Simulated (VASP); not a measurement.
# ZnPt3 in VASP: notebook

The runs below take ZnPt3 through single point, molecular dynamics, with PBEsol.

All numbers are computed with VASP 6.6.1; they aren't measurements. Logs are shortened: lines on timing, memory, paths and dates and some standing lists are left out, and cuts for length are marked.

**1. The cell of the first run**

The typed cell holds 8 atoms: a = 7.786 Å, b = 3.893 Å, c = 3.893 Å, α = 90.00°, β = 90.00°, γ = 90.00°.

**2. Single point, PBEsol**

The input, INCAR:

```
PREC = Accurate ; ENCUT = 400
EDIFF = 1E-6 ; ISMEAR = -1
SIGMA = 0.1 ; LREAL = F
LASPH = T ; NELM = 120
ALGO = Normal ; ISIF = 2
LWAVE = F ; LCHARG = F
GGA = PS ; NBANDS = 52
GGA_COMPAT = F
```

The input, KPOINTS:

```
regular mesh
0
Gamma
  1 2 2
```

The input, POSCAR:

```
ZnPt3
1.0
    7.7860000000      0.0000000000      0.0000000000
    0.0000000000      3.8930000000      0.0000000000
    0.0000000000      0.0000000000      3.8930000000
Zn Pt
2 6
Direct
   -0.0007333676      0.0020017981     -0.0004955048
    0.4999035448     -0.0005309530     -0.0003262266
    0.0001615721      0.5003018238      0.4991602877
    0.2500820704     -0.0002062677      0.5008412535
    0.2505332648      0.4993090162      0.0004998716
    0.5001940663      0.5010506036      0.5006837914
    0.7502243771     -0.0000454662      0.5002198818
    0.7503501156      0.5007421012     -0.0002763935
```

Potentials or basis: VASP PAW PBE potentials, release 64 (Zn, Pt).

Run with:

```
cat potpaw_PBE.64/Zn/POTCAR potpaw_PBE.64/Pt/POTCAR > POTCAR
mpirun -np 1 vasp_std > vasp.out
```

OUTCAR:

```text
PREC = Accurate
   ENCUT = 400
   EDIFF = 1E-6
   ISMEAR = -1
   LREAL = F
   LASPH = T
   NELM = 120
   ISIF = 2
   GGA = PS

 ion  position               nearest neighbor table
   1  0.999  0.002  1.000-   8 2.74   7 2.75   3 2.75   3 2.75   7 2.75   8 2.75   5 2.75   4 2.75
                             3 2.76   3 2.76   4 2.76   5 2.77
   2  0.500  0.999  1.000-   6 2.75   4 2.75   5 2.75   5 2.75   6 2.75   8 2.75   7 2.75   6 2.75
                             4 2.76   7 2.76   8 2.76   6 2.76
   3  0.000  0.500  0.499-   1 2.75   1 2.75   8 2.75   4 2.75   5 2.75   7 2.75   8 2.75   7 2.75
                             4 2.75   1 2.76   1 2.76   5 2.76
   4  0.250  1.000  0.501-   2 2.75   6 2.75   5 2.75   3 2.75   5 2.75   5 2.75   1 2.75   3 2.75
                             2 2.76   5 2.76   6 2.76   1 2.76
   5  0.251  0.499  0.000-   2 2.75   2 2.75   6 2.75   4 2.75   3 2.75   6 2.75   1 2.75   4 2.75
                             4 2.75   4 2.76   3 2.76   1 2.77
   6  0.500  0.501  0.501-   2 2.75   7 2.75   4 2.75   5 2.75   8 2.75   2 2.75   5 2.75   2 2.75
                             7 2.76   8 2.76   4 2.76   2 2.76
   7  0.750  1.000  0.500-   1 2.75   8 2.75   1 2.75   6 2.75   3 2.75   8 2.75   2 2.75   3 2.75
                             8 2.75   6 2.76   2 2.76   8 2.76
   8  0.750  0.501  1.000-   1 2.74   7 2.75   3 2.75   1 2.75   6 2.75   2 2.75   7 2.75   3 2.75
                             7 2.75   6 2.76   7 2.76   2 2.76

  LATTYP: Found a simple tetragonal cell.
 ALAT       =     3.8930000000
 C/A-ratio  =     2.0000000000

  Lattice vectors:

 A1 = (   0.0000000000,   3.8930000000,   0.0000000000)
 A2 = (   0.0000000000,   0.0000000000,   3.8930000000)
 A3 = (   7.7860000000,   0.0000000000,   0.0000000000)

Analysis of symmetry for initial positions (statically):
=====================================================================
 Subroutine PRICEL returns:
 Original cell was already a primitive cell.

 Routine SETGRP: Setting up the symmetry group for a
 simple tetragonal supercell.

 Subroutine GETGRP returns: Found  1 space group operations
 (whereof  1 operations were pure point group operations)
 out of a pool of 16 trial point group operations.

The static configuration has the point symmetry C_1 .

Analysis of symmetry for dynamics (positions and initial velocities):
=====================================================================
 Subroutine PRICEL returns:
 Original cell was already a primitive cell.

 Routine SETGRP: Setting up the symmetry group for a
 simple tetragonal supercell.

 Subroutine GETGRP returns: Found  1 space group operations
 (whereof  1 operations were pure point group operations)
 out of a pool of 16 trial point group operations.

The dynamic configuration has the point symmetry C_1 .

 Subroutine INISYM returns: Found  1 space group operations
 (whereof  1 operations are pure point group operations),
 and found     1 'primitive' translations

----------------------------------------------------------------------------------------

                                     Primitive cell

  volume of cell :     118.0003

  direct lattice vectors                    reciprocal lattice vectors
     7.786000000  0.000000000  0.000000000     0.128435654  0.000000000  0.000000000
     0.000000000  3.893000000  0.000000000     0.000000000  0.256871307  0.000000000
     0.000000000  0.000000000  3.893000000     0.000000000  0.000000000  0.256871307

  length of vectors
     7.786000000  3.893000000  3.893000000     0.128435654  0.256871307  0.256871307

  position of ions in fractional coordinates (direct lattice)
     0.999266632  0.002001798  0.999504495
     0.499903545  0.999469047  0.999673773
     0.000161572  0.500301824  0.499160288
     0.250082070  0.999793732  0.500841253
     0.250533265  0.499309016  0.000499872
     0.500194066  0.501050604  0.500683791
     0.750224377  0.999954534  0.500219882
     0.750350116  0.500742101  0.999723606

  ion indices of the primitive-cell ions
   primitive index   ion index
                 1           1
                 2           2
                 3           3
                 4           4
                 5           5
                 6           6
                 7           7
                 8           8

----------------------------------------------------------------------------------------

 KPOINTS: regular mesh

Automatic generation of k-mesh.
 Grid dimensions read from file:
 generate k-points for:    1    2    2

 Generating k-lattice:

  Cartesian coordinates                     Fractional coordinates (reciprocal lattice)
     0.128435654  0.000000000  0.000000000     1.000000000  0.000000000  0.000000000
     0.000000000  0.128435654  0.000000000     0.000000000  0.500000000  0.000000000
     0.000000000  0.000000000  0.128435654     0.000000000  0.000000000  0.500000000

  Length of vectors
     0.128435654  0.128435654  0.128435654

  Shift w.r.t. Gamma in fractional coordinates (k-lattice)
     0.000000000  0.000000000  0.000000000

 Subroutine IBZKPT returns following result:
 ===========================================

 Found      4 irreducible k-points:

 Following reciprocal coordinates:
            Coordinates               Weight
  0.000000  0.000000  0.000000      1.000000
  0.000000  0.500000  0.000000      1.000000
  0.000000  0.000000  0.500000      1.000000
  0.000000  0.500000  0.500000      1.000000
   k-points           NKPTS =      4   k-points in BZ     NKDIM =      4   number of bands    NBANDS=     52
   number of dos      NEDOS =    301   number of ions     NIONS =      8
   total plane-waves  NPLWV =  42336
   dimension x,y,z NGX =    54 NGY =   28 NGZ =   28
   dimension x,y,z NGXF=   108 NGYF=   56 NGZF=   56
   ions per type =               2   6
   NGX,Y,Z   is equivalent  to a cutoff of  11.53, 11.96, 11.96 a.u.
   NGXF,Y,Z  is equivalent  to a cutoff of  23.06, 23.91, 23.91 a.u.
 SYSTEM =  unknown system
   PREC   = accura    normal or accurate (medium, high low for compatibility)
   ISTART =      0    job   : 0-new  1-cont  2-samecut
   ICHARG =      2    charge: 1-file 2-atom 10-const
   ISPIN  =      1    spin polarized calculation?
   LNONCOLLINEAR =      F non collinear calculations
   LSORBIT =      F    spin-orbit coupling
   LASPH  =      T    aspherical Exc in radial PAW
   ENCUT  =  400.0 eV  29.40 Ry    5.42 a.u.  12.70  6.35  6.35*2*pi/ulx,y,z
   NELM   =    120;   NELMIN=  2; NELMDL= -5     # of ELM steps
   EDIFF  = 0.1E-05   stopping-criterion for ELM
   LREAL  =      F    real-space projection
   EDIFFG = 0.1E-04   stopping-criterion for IOM
   NSW    =      0    number of steps for IOM
   IBRION =     -1    ionic relax: 0-MD 1-quasi-New 2-CG
   NFREE  =      0    steps in history (QN), initial steepest desc. (CG)
   ISIF   =      2    stress and relaxation
   ISYM   =      2    0-nonsym 1-usesym 2-fastsym
   POTIM  = 0.5000    time-step for ionic-motion
   TEBEG  =    0.0;   TEEND  =   0.0 temperature during run
   PSTRESS=    0.0 pullay stress
   NELECT =      84.0000    total number of electrons
   NUPDOWN=      -1.0000    fix difference up-down
   EMIN   =  10.00;   EMAX   =-10.00  energy-range for DOS
   EFERMI =   0.00;   METHOD = LEGACY
   ISMEAR =    -1;   SIGMA  =   0.10  broadening in eV -4-tet -1-fermi 0-gaus
   EFERMI_NEDOS =   21; number of points for ismear=-14 and -15
   IALGO  =     38    algorithm
   IMIX   =      4    mixing-type and parameters
     AMIX     =   0.40;   BMIX     =  1.00
     AMIX_MAG =   1.60;   BMIX_MAG =  1.00
  volume/ion in A,a.u.               =      14.75        99.54
  Fermi-wavevector in a.u.,A,eV,Ry     =   1.461751  2.762310 29.071803  2.136717
  Thomas-Fermi vector in A             =   2.578046
   LORBIT       =      0    0 simple, 1 ext, 2 COOP (PROOUT), +10 PAW based schemes
   GGA     = PS    functional components
   LHFCALC =     F    Hartree Fock is set to
   AEXX    =    0.0000 exact exchange contribution
   IVDW    =     0    specifies the selected vdW correction
   LEPSILON=     F    determine dielectric tensor
   LRPA    =     F    only Hartree local field effects (RPA)
 non-spin polarized calculation
  energy-cutoff  :      400.00
  volume of cell :      118.00
 maximum number of plane-waves:      2164
 NGX is ok and might be reduce to    50
   NGX = 25   NGY = 13   NGZ = 13

 number of electron      84.0000001 magnetization

 Free energy of the ion-electron system (eV)
  ---------------------------------------------------
  ext. energy  EPLUGINS =         0.00000000
  ---------------------------------------------------
  free energy    TOTEN  =       -47.94248644 eV

  energy without entropy =      -47.67320857  energy(sigma->0) =      -47.80784751

 E-fermi :   9.1480     XC(G=0): -13.3206

 val. band max:        9.1300301687   @ k =   0.0000   0.5000   0.5000
 cond. band min:       9.1836882764   @ k =   0.0000   0.0000   0.0000
 fundamental gap:      0.0536581077
 Fermi energy:         9.1479552058

 k-point     1 :       0.0000    0.0000    0.0000
  band No.  band energies     occupation
      1      -1.1533      2.00000
      2       1.3561      2.00000
      3       1.6042      2.00000
      4       1.7926      2.00000
      5       1.8177      2.00000
      6       1.8177      2.00000
[... 44 lines left out ...]
     51      16.0624      0.00000
     52      16.0632      0.00000

 k-point     2 :       0.0000    0.5000    0.0000
  band No.  band energies     occupation
      1       1.3562      2.00000
      2       1.6040      2.00000
      3       2.2894      2.00000
      4       2.3683      2.00000
      5       2.4167      2.00000
      6       2.6071      2.00000
[... 44 lines left out ...]
     51      16.0610      0.00000
     52      16.7110      0.00000

 k-point     3 :       0.0000    0.0000    0.5000
  band No.  band energies     occupation
      1       1.3563      2.00000
      2       1.6040      2.00000
      3       2.2894      2.00000
      4       2.3683      2.00000
      5       2.4166      2.00000
      6       2.6071      2.00000
[... 44 lines left out ...]
     51      16.0614      0.00000
     52      16.7110      0.00000

 k-point     4 :       0.0000    0.5000    0.5000
  band No.  band energies     occupation
      1       1.6186      2.00000
      2       1.6186      2.00000
      3       1.6187      2.00000
      4       1.6917      2.00000
      5       2.2894      2.00000
      6       2.6071      2.00000
[... 44 lines left out ...]
     51      13.9259      0.00000
     52      13.9259      0.00000

------------------------ aborting loop because EDIFF is reached ----------------------------------------

  FORCE on cell =-STRESS in cart. coord.  units (eV):
  Direction    XX          YY          ZZ          XY          YZ          ZX
  --------------------------------------------------------------------------------------
  -------------------------------------------------------------------------------------
  Total       -5.3686621     -5.3666126     -5.3664960     -0.0008741      0.0013750      0.0012870
  in kB      -72.8942787    -72.8664511    -72.8648682     -0.0118685      0.0186692      0.0174742
  external PRESSURE =     -72.8751993 kB  Pullay stress =       0.0000000 kB

 VOLUME and BASIS-vectors are now :
 -----------------------------------------------------------------------------
  energy-cutoff  :      400.00
  volume of cell :      118.00
      direct lattice vectors                 reciprocal lattice vectors
     7.786000000  0.000000000  0.000000000     0.128435654  0.000000000  0.000000000
     0.000000000  3.893000000  0.000000000     0.000000000  0.256871307  0.000000000
     0.000000000  0.000000000  3.893000000     0.000000000  0.000000000  0.256871307

 POSITION                                       TOTAL-FORCE (eV/Angst)
 -----------------------------------------------------------------------------------
      7.78029      0.00779      3.89107         0.044862     -0.035047      0.006181
      3.89225      3.89093      3.89173         0.013047      0.025626      0.019788
      0.00126      1.94768      1.94323         0.030291      0.006534      0.031590
      1.94714      3.89220      1.94977        -0.008288      0.008508     -0.023712
      1.95065      1.94381      0.00195        -0.044493      0.027768     -0.000964
      3.89451      1.95059      1.94916         0.014107     -0.053739     -0.031720
      5.84125      3.89282      1.94736        -0.020940      0.045315     -0.023180
      5.84223      1.94939      3.89192        -0.028586     -0.024965      0.022016
 -----------------------------------------------------------------------------------
    total drift:                                0.000391      0.000023     -0.000010

  FREE ENERGIE OF THE ION-ELECTRON SYSTEM (eV)
  ---------------------------------------------------
  free  energy   TOTEN  =       -47.9424864429 eV

  energy  without entropy=      -47.6732085674  energy(sigma->0) =      -47.80784751
```

Run time: 26 s. Hardware: 1 thread of AMD EPYC 7R13 (Zen 3), shared host; peak memory 0.16 GiB.

Results:

```yaml
Free_energy: -47.9425 eV
Pressure: -7.3 GPa
Largest_force: 0.064 eV/Å
Band_gap_on_the_k_mesh: zero (bands 42 and 43 overlap by 0.43 eV)
```

Forces in eV/Å, atoms in the order of the input:
```
Zn   0.045 -0.035  0.006
Zn   0.013  0.026  0.020
Pt   0.030  0.007  0.032
Pt  -0.008  0.009 -0.024
Pt  -0.044  0.028 -0.001
Pt   0.014 -0.054 -0.032
Pt  -0.021  0.045 -0.023
Pt  -0.029 -0.025  0.022
```

Levels at points of the mesh, in eV from the Fermi level:
```
           k point  band 41  band 42  band 43  band 44  band 45  band 46
(0.00, 0.00, 0.00)     0.38     0.38     0.39     1.05     1.05     1.05
(0.00, 0.50, 0.00)    -1.49    -0.91    -0.05     0.39     1.69     1.69
(0.00, 0.00, 0.50)    -1.49    -0.91    -0.05     0.39     1.69     1.69
(0.00, 0.50, 0.50)    -1.22    -0.55    -0.05    -0.02    -0.02    -0.02
```

Caveat: the k points lie up to 0.81 Å⁻¹ apart; the PAW data sets were made with another functional, which shifts forces and pressure a little; spin-orbit coupling is left out, which moves the levels of the heavy elements.

[end of part 1 of 2]
